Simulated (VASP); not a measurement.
# Zr4CuC3 in VASP: a series of runs, part 2 of 2

VASP 6.6.1.

### 3 Single point, PBEsol

INCAR reads:

```
ALGO = Normal
DIPOL = 0.5 0.5 0.490
EDIFF = 1E-6
ENCUT = 520
GGA = PS
IDIPOL = 3
ISIF = 2
ISMEAR = 0
LASPH = True
LCHARG = False
LDIPOL = True
LREAL = False
LWAVE = False
NBANDS = 46
NELM = 80
PREC = Accurate
SIGMA = 0.1
```

KPOINTS reads:

```
k-points
0
Gamma
  9 9 1
```

POSCAR reads:

```
Zr4CuC3
1.0
    3.3015289957      0.0000000000      0.0000000000
   -1.6507644978      2.8592079816      0.0000000000
    0.0000000000      0.0000000000     27.0870614104
Zr C Cu
4 3 1
Direct
    0.3333333333      0.6666666667      0.3138029583
    0.0000000000      0.0000000000      0.4133223227
    0.6666666667      0.3333333333      0.5100678575
    0.3333333333      0.6666666667      0.6073670319
    0.6666666667      0.3333333333      0.3635626404
    0.3333333333      0.6666666667      0.4631555288
    0.0000000000      0.0000000000      0.5644196152
    0.6666666667      0.3333333333      0.6809271030
```

Potentials or basis: VASP PAW PBE potentials, release 64 (Zr_sv, C, Cu).

Started as:

```bash
$ cat potpaw_PBE.64/Zr_sv/POTCAR potpaw_PBE.64/C/POTCAR potpaw_PBE.64/Cu/POTCAR > POTCAR
$ mpirun -np 1 vasp_std > vasp.out
```

OUTCAR:

```text
EDIFF = 1E-6
   ENCUT = 520
   GGA = PS
   ISIF = 2
   ISMEAR = 0
   LASPH = True
   LREAL = False
   NELM = 80
   PREC = Accurate

 ion  position               nearest neighbor table
   1  0.333  0.667  0.314-   5 2.33   5 2.33   5 2.33   2 3.30   2 3.30   2 3.30
   2  0.000  0.000  0.413-   5 2.33   5 2.33   5 2.33   6 2.34   6 2.34   6 2.34   3 3.24   3 3.24
                             3 3.24   1 3.30   1 3.30   1 3.30
   3  0.667  0.333  0.510-   6 2.29   6 2.29   6 2.29   7 2.41   7 2.41   7 2.41   2 3.24   2 3.24
                             2 3.24   4 3.25   4 3.25   4 3.25
   4  0.333  0.667  0.607-   7 2.23   7 2.23   7 2.23   8 2.76   8 2.76   8 2.76   3 3.25   3 3.25
                             3 3.25
   5  0.667  0.333  0.364-   1 2.33   1 2.33   1 2.33   2 2.33   2 2.33   2 2.33
   6  0.333  0.667  0.463-   3 2.29   3 2.29   3 2.29   2 2.34   2 2.34   2 2.34
   7  0.000  0.000  0.564-   4 2.23   4 2.23   4 2.23   3 2.41   3 2.41   3 2.41
   8  0.667  0.333  0.681-   4 2.76   4 2.76   4 2.76

  LATTYP: Found a hexagonal cell.
 ALAT       =     3.3015289957
 C/A-ratio  =     8.2043990665

  Lattice vectors:

 A1 = (   3.3015289957,   0.0000000000,   0.0000000000)
 A2 = (  -1.6507644978,   2.8592079816,   0.0000000000)
 A3 = (   0.0000000000,   0.0000000000,  27.0870614104)

Analysis of symmetry for initial positions (statically):
=====================================================================
 Subroutine PRICEL returns:
 Original cell was already a primitive cell.

 Routine SETGRP: Setting up the symmetry group for a
 hexagonal supercell.

 Subroutine GETGRP returns: Found  6 space group operations
 (whereof  6 operations were pure point group operations)
 out of a pool of 24 trial point group operations.

The static configuration has the point symmetry C_3v.

Analysis of symmetry for dynamics (positions and initial velocities):
=====================================================================
 Subroutine PRICEL returns:
 Original cell was already a primitive cell.

[... 140 lines left out ...]
  volume of cell :      255.70
 maximum number of plane-waves:      6954
 NGX is ok and might be reduce to    28
   NGX = 13   NGY = 13   NGZ =101

 dipolmoment           0.000000      0.000000      0.074331 electrons x Angstroem

 number of electron      70.9999996 magnetization

 dipolmoment           0.000000      0.000000     -0.044166 electrons x Angstroem

 Free energy of the ion-electron system (eV)
  ---------------------------------------------------
  ext. energy  EPLUGINS =         0.00000000
  ---------------------------------------------------
  free energy    TOTEN  =       -73.18245285 eV

  energy without entropy =      -73.16338988  energy(sigma->0) =      -73.17292136

 E-fermi :   2.0190     XC(G=0):  -6.0867

 val. band max:        2.0183725942   @ k =   0.1111   0.1111   0.0000
 cond. band min:       2.1073943570   @ k =   0.2222   0.2222   0.0000
 fundamental gap:      0.0890217628
 Fermi energy:         2.0189747870

 k-point     1 :       0.0000    0.0000    0.0000
  band No.  band energies     occupation
      1     -46.9086      2.00000
      2     -46.4796      2.00000
      3     -46.1155      2.00000
      4     -45.9887      2.00000
      5     -25.1924      2.00000
      6     -24.8987      2.00000
[... 577 lines left out ...]
     45       5.9430      0.00000
     46       6.2965      0.00000

------------------------ aborting loop because EDIFF is reached ----------------------------------------

 vacuum level on the upper side and lower side of the slab       (xc-potential included)        -0.618         0.204

  FORCE on cell =-STRESS in cart. coord.  units (eV):
  Direction    XX          YY          ZZ          XY          YZ          ZX
  --------------------------------------------------------------------------------------
  -------------------------------------------------------------------------------------
  Total       -1.3176848     -1.3176848     -2.5366869     -0.0000000      0.0000000      0.0000000
  in kB       -8.2565644     -8.2565644    -15.8947866     -0.0000000      0.0000000      0.0000000
  external PRESSURE =     -10.8026384 kB  Pullay stress =       0.0000000 kB

 VOLUME and BASIS-vectors are now :
 -----------------------------------------------------------------------------
  energy-cutoff  :      520.00
  volume of cell :      255.70
      direct lattice vectors                 reciprocal lattice vectors
     3.301528996  0.000000000  0.000000000     0.302889964  0.174873602  0.000000000
    -1.650764498  2.859207982  0.000000000     0.000000000  0.349747205  0.000000000
     0.000000000  0.000000000 27.087061410     0.000000000  0.000000000  0.036917995

 POSITION                                       TOTAL-FORCE (eV/Angst)
 -----------------------------------------------------------------------------------
     -0.00000      1.90614      8.50000         0.000000     -0.000000      1.885936
      0.00000      0.00000     11.19569        -0.000000     -0.000000     -0.150189
      1.65076      0.95307     13.81624        -0.000000     -0.000000      0.009944
     -0.00000      1.90614     16.45179         0.000000     -0.000000      0.006693
      1.65076      0.95307      9.84784        -0.000000     -0.000000     -1.766822
     -0.00000      1.90614     12.54552        -0.000000     -0.000000     -0.007644
      0.00000      0.00000     15.28847        -0.000000     -0.000000     -0.002685
      1.65076      0.95307     18.44431        -0.000000      0.000000      0.024767
 -----------------------------------------------------------------------------------
    total drift:                               -0.000001      0.000000     -0.000206

  FREE ENERGIE OF THE ION-ELECTRON SYSTEM (eV)
  ---------------------------------------------------
  free  energy   TOTEN  =       -73.1824528481 eV

  energy  without entropy=      -73.1633898759  energy(sigma->0) =      -73.17292136

 vacuum level on the upper side and lower side of the slab         5.405         6.240
```

Wall time 9.4 min (1 thread of Intel Xeon 6975P-C (Granite Rapids), shared host); peak memory 0.47 GiB.

Results:

```
Free energy            : -73.1825 eV
Largest force          : 1.886 eV/Å
Band gap on the k mesh : zero (an odd number of electrons rules out a gap without spin polarisation)
```

Forces on the atoms (eV/Å):
```
Zr   0.000  0.000  1.886
Zr   0.000  0.000 -0.150
Zr   0.000  0.000  0.010
Zr   0.000  0.000  0.007
C    0.000  0.000 -1.767
C    0.000  0.000 -0.008
C    0.000  0.000 -0.003
Cu   0.000  0.000  0.025
```

Levels at points of the mesh, in eV from the Fermi level:
| k point | band 31 | band 32 | band 33 | band 34 | band 35 | band 36 | band 37 | band 38 | band 39 | band 40 |
| --- | --- | --- | --- | --- | --- | --- | --- | --- | --- | --- |
| (0.00, 0.00, 0.00) | -2.20 | -1.98 | -1.08 | -1.08 | -0.50 | 0.45 | 0.83 | 0.83 | 1.08 | 1.70 |

Caveat: the PAW data sets were made with another functional, which shifts forces and pressure a little.

### 4 Single point, PBEsol

INCAR reads:

```
PREC = Accurate ; ENCUT = 520
EDIFF = 1E-7 ; ISMEAR = 0
SIGMA = 0.1 ; LREAL = F
LASPH = T ; NELM = 100
ALGO = Normal ; ISIF = 2
LWAVE = F ; LCHARG = T
LDIPOL = T ; IDIPOL = 3
DIPOL = 0.5 0.5 0.490 ; GGA = PS
LELF = T ; LVHAR = T
LVACPOTAV = T ; NBANDS = 46
```

KPOINTS reads:

```
regular mesh
0
Gamma
  9 9 1
```

POSCAR reads:

```
Zr4CuC3
1.0
    3.3015289957      0.0000000000      0.0000000000
   -1.6507644978      2.8592079816      0.0000000000
    0.0000000000      0.0000000000     27.0870614104
Zr C Cu
4 3 1
Direct
    0.3333333333      0.6666666667      0.3138029583
    0.0000000000      0.0000000000      0.4133223227
    0.6667297752      0.3334595504      0.5100985436
    0.3334475790      0.6668951581      0.6074172194
    0.6666666667      0.3333333333      0.3635626404
    0.3333680175      0.6667360350      0.4631607930
    0.0001025571      0.0002051141      0.5644624358
   -0.3331614739     -0.6663229478      0.6809810859
```

Potentials or basis: VASP PAW PBE potentials, release 64 (Zr_sv, C, Cu).

Started as:

```bash
$ cat potpaw_PBE.64/Zr_sv/POTCAR potpaw_PBE.64/C/POTCAR potpaw_PBE.64/Cu/POTCAR > POTCAR
$ mpirun -np 1 vasp_std > vasp.out
```

OUTCAR:

```text
PREC = Accurate
   ENCUT = 520
   EDIFF = 1E-7
   ISMEAR = 0
   LREAL = F
   LASPH = T
   NELM = 100
   ISIF = 2
   GGA = PS

 ion  position               nearest neighbor table
   1  0.333  0.667  0.314-   5 2.33   5 2.33   5 2.33   2 3.30   2 3.30   2 3.30
   2  0.000  0.000  0.413-   5 2.33   5 2.33   5 2.33   6 2.34   6 2.34   6 2.34   3 3.24   3 3.24
                             3 3.24   1 3.30   1 3.30   1 3.30
   3  0.667  0.333  0.510-   6 2.29   6 2.29   6 2.29   7 2.41   7 2.41   7 2.41   2 3.24   2 3.24
                             2 3.24   4 3.25   4 3.25   4 3.25
   4  0.333  0.667  0.607-   7 2.23   7 2.23   7 2.23   8 2.76   8 2.76   8 2.76   3 3.25   3 3.25
                             3 3.25
   5  0.667  0.333  0.364-   1 2.33   1 2.33   1 2.33   2 2.33   2 2.33   2 2.33
   6  0.333  0.667  0.463-   3 2.29   3 2.29   3 2.29   2 2.34   2 2.34   2 2.34
   7  0.000  0.000  0.564-   4 2.23   4 2.23   4 2.23   3 2.41   3 2.41   3 2.41
   8  0.667  0.334  0.681-   4 2.76   4 2.76   4 2.76

  LATTYP: Found a hexagonal cell.
 ALAT       =     3.3015289957
 C/A-ratio  =     8.2043990665

  Lattice vectors:

 A1 = (   3.3015289957,   0.0000000000,   0.0000000000)
 A2 = (  -1.6507644978,   2.8592079816,   0.0000000000)
 A3 = (   0.0000000000,   0.0000000000,  27.0870614104)

Analysis of symmetry for initial positions (statically):
=====================================================================
 Subroutine PRICEL returns:
 Original cell was already a primitive cell.

 Routine SETGRP: Setting up the symmetry group for a
 hexagonal supercell.

 Subroutine GETGRP returns: Found  2 space group operations
 (whereof  2 operations were pure point group operations)
 out of a pool of 24 trial point group operations.

The static configuration has the point symmetry C_1h.

Analysis of symmetry for dynamics (positions and initial velocities):
=====================================================================
 Subroutine PRICEL returns:
 Original cell was already a primitive cell.

 Routine SETGRP: Setting up the symmetry group for a
[... 148 lines left out ...]
 non-spin polarized calculation
 Gauss-broadening in eV      SIGMA  =   0.10
  energy-cutoff  :      520.00
  volume of cell :      255.70
 maximum number of plane-waves:      6954
 NGX is ok and might be reduce to    28
   NGX = 13   NGY = 13   NGZ =101

 dipolmoment           0.000000      0.000000      0.220347 electrons x Angstroem

 number of electron      70.9999996 magnetization

 dipolmoment           0.000000      0.000000     -0.044157 electrons x Angstroem

 Free energy of the ion-electron system (eV)
  ---------------------------------------------------
  ext. energy  EPLUGINS =         0.00000000
  ---------------------------------------------------
  free energy    TOTEN  =       -73.18249663 eV

  energy without entropy =      -73.16343639  energy(sigma->0) =      -73.17296651

 E-fermi :   2.0191     XC(G=0):  -6.0736

 val. band max:        2.0186057882   @ k =  -0.2222   0.1111   0.0000
 cond. band min:       2.1075488017   @ k =  -0.4444   0.2222   0.0000
 fundamental gap:      0.0889430136
 Fermi energy:         2.0190769432

 k-point     1 :       0.0000    0.0000    0.0000
  band No.  band energies     occupation
      1     -46.9085      2.00000
      2     -46.4798      2.00000
      3     -46.1166      2.00000
      4     -45.9891      2.00000
      5     -25.1923      2.00000
      6     -24.8987      2.00000
[... 1165 lines left out ...]
     45       6.1032      0.00000
     46       6.3167      0.00000

 [... further k-points ...]

------------------------ aborting loop because EDIFF is reached ----------------------------------------

  FORCE on cell =-STRESS in cart. coord.  units (eV):
  Direction    XX          YY          ZZ          XY          YZ          ZX
  --------------------------------------------------------------------------------------
  -------------------------------------------------------------------------------------
  Total       -1.3303787     -1.3334761     -2.5763059     -0.0000000     -0.0090034     -0.0000000
  in kB       -8.3361038     -8.3555117    -16.1430372     -0.0000000     -0.0564152     -0.0000000
  external PRESSURE =     -10.9448842 kB  Pullay stress =       0.0000000 kB

 VOLUME and BASIS-vectors are now :
 -----------------------------------------------------------------------------
  energy-cutoff  :      520.00
  volume of cell :      255.70
      direct lattice vectors                 reciprocal lattice vectors
     3.301528996  0.000000000  0.000000000     0.302889964  0.174873602  0.000000000
    -1.650764498  2.859207982  0.000000000     0.000000000  0.349747205  0.000000000
     0.000000000  0.000000000 27.087061410     0.000000000  0.000000000  0.036917995

 POSITION                                       TOTAL-FORCE (eV/Angst)
 -----------------------------------------------------------------------------------
     -0.00000      1.90614      8.50000         0.000000      0.000047      1.885526
      0.00000      0.00000     11.19569         0.000000      0.001490     -0.144161
      1.65076      0.95343     13.81707        -0.000000     -0.000279      0.005077
     -0.00000      1.90679     16.45315        -0.000000     -0.000461      0.002876
      1.65076      0.95307      9.84784         0.000000      0.000108     -1.766412
      0.00000      1.90634     12.54566         0.000000      0.000113     -0.002673
      0.00000      0.00059     15.28963        -0.000000     -0.000451     -0.004325
      1.65076      0.95405     18.44578        -0.000000     -0.000565      0.024091
 -----------------------------------------------------------------------------------
    total drift:                               -0.000001     -0.000043     -0.000057

  FREE ENERGIE OF THE ION-ELECTRON SYSTEM (eV)
  ---------------------------------------------------
  free  energy   TOTEN  =       -73.1824966321 eV

  energy  without entropy=      -73.1634363937  energy(sigma->0) =      -73.17296651

 vacuum level on the upper side and lower side of the slab         5.584         6.431
```

OSZICAR:

```text
N       E                     dE             d eps       ncg     rms          rms(c)
DAV:   1     0.911772738302E+03    0.91177E+03   -0.33004E+04  2300   0.146E+03
DAV:   2     0.213917022284E+02   -0.89038E+03   -0.85418E+03  2686   0.448E+02
DAV:   3    -0.793774126813E+02   -0.10077E+03   -0.97979E+02  3584   0.148E+02
[... 48 lines left out ...]
DAV:  52    -0.731824955846E+02   -0.43383E-06   -0.46179E-08  1882   0.946E-04    0.188E-04
DAV:  53    -0.731824959814E+02   -0.39683E-06   -0.46726E-08  1930   0.116E-03    0.128E-04
DAV:  54    -0.731824963953E+02   -0.41385E-06   -0.47871E-08  1954   0.672E-04    0.724E-05
DAV:  55    -0.731824965756E+02   -0.18032E-06   -0.21331E-08  1794   0.378E-04    0.592E-05
DAV:  56    -0.731824966321E+02   -0.56493E-07   -0.56423E-09  1634   0.424E-04
   1 F= -.73182497E+02 E0= -.73172967E+02  d E =-.190602E-01
```

stdout:

```text
POSCAR found type information on POSCAR ZrC Cu
 POSCAR found :  3 types and       8 ions
 scaLAPACK will be used
 -----------------------------------------------------------------------------
|                                                                             |
[... 23 lines left out ...]
|     field-free region was found. Please increase the size of  your cell     |
|     in the dimension of the dipole correction to obtain accurate            |
|     workfunction values.                                                    |
|                                                                             |
 -----------------------------------------------------------------------------
```

It took 14 min on 1 thread of Intel Xeon 6975P-C (Granite Rapids), shared host; peak memory 0.57 GiB.

What came out:

```
Free energy            : -73.1825 eV
Largest force          : 1.886 eV/Å
Band gap on the k mesh : zero (an odd number of electrons rules out a gap without spin polarisation)
```

Forces on the atoms (eV/Å):
```
Zr   0.000  0.000  1.886
Zr   0.000  0.001 -0.144
Zr   0.000  0.000  0.005
Zr   0.000  0.000  0.003
C    0.000  0.000 -1.766
C    0.000  0.000 -0.003
C    0.000  0.000 -0.004
Cu   0.000 -0.001  0.024
```

Caveat: the PAW data sets were made with another functional, which shifts forces and pressure a little.

The gap in the log of VASP goes by the Fermi energy; the results here count the filled bands.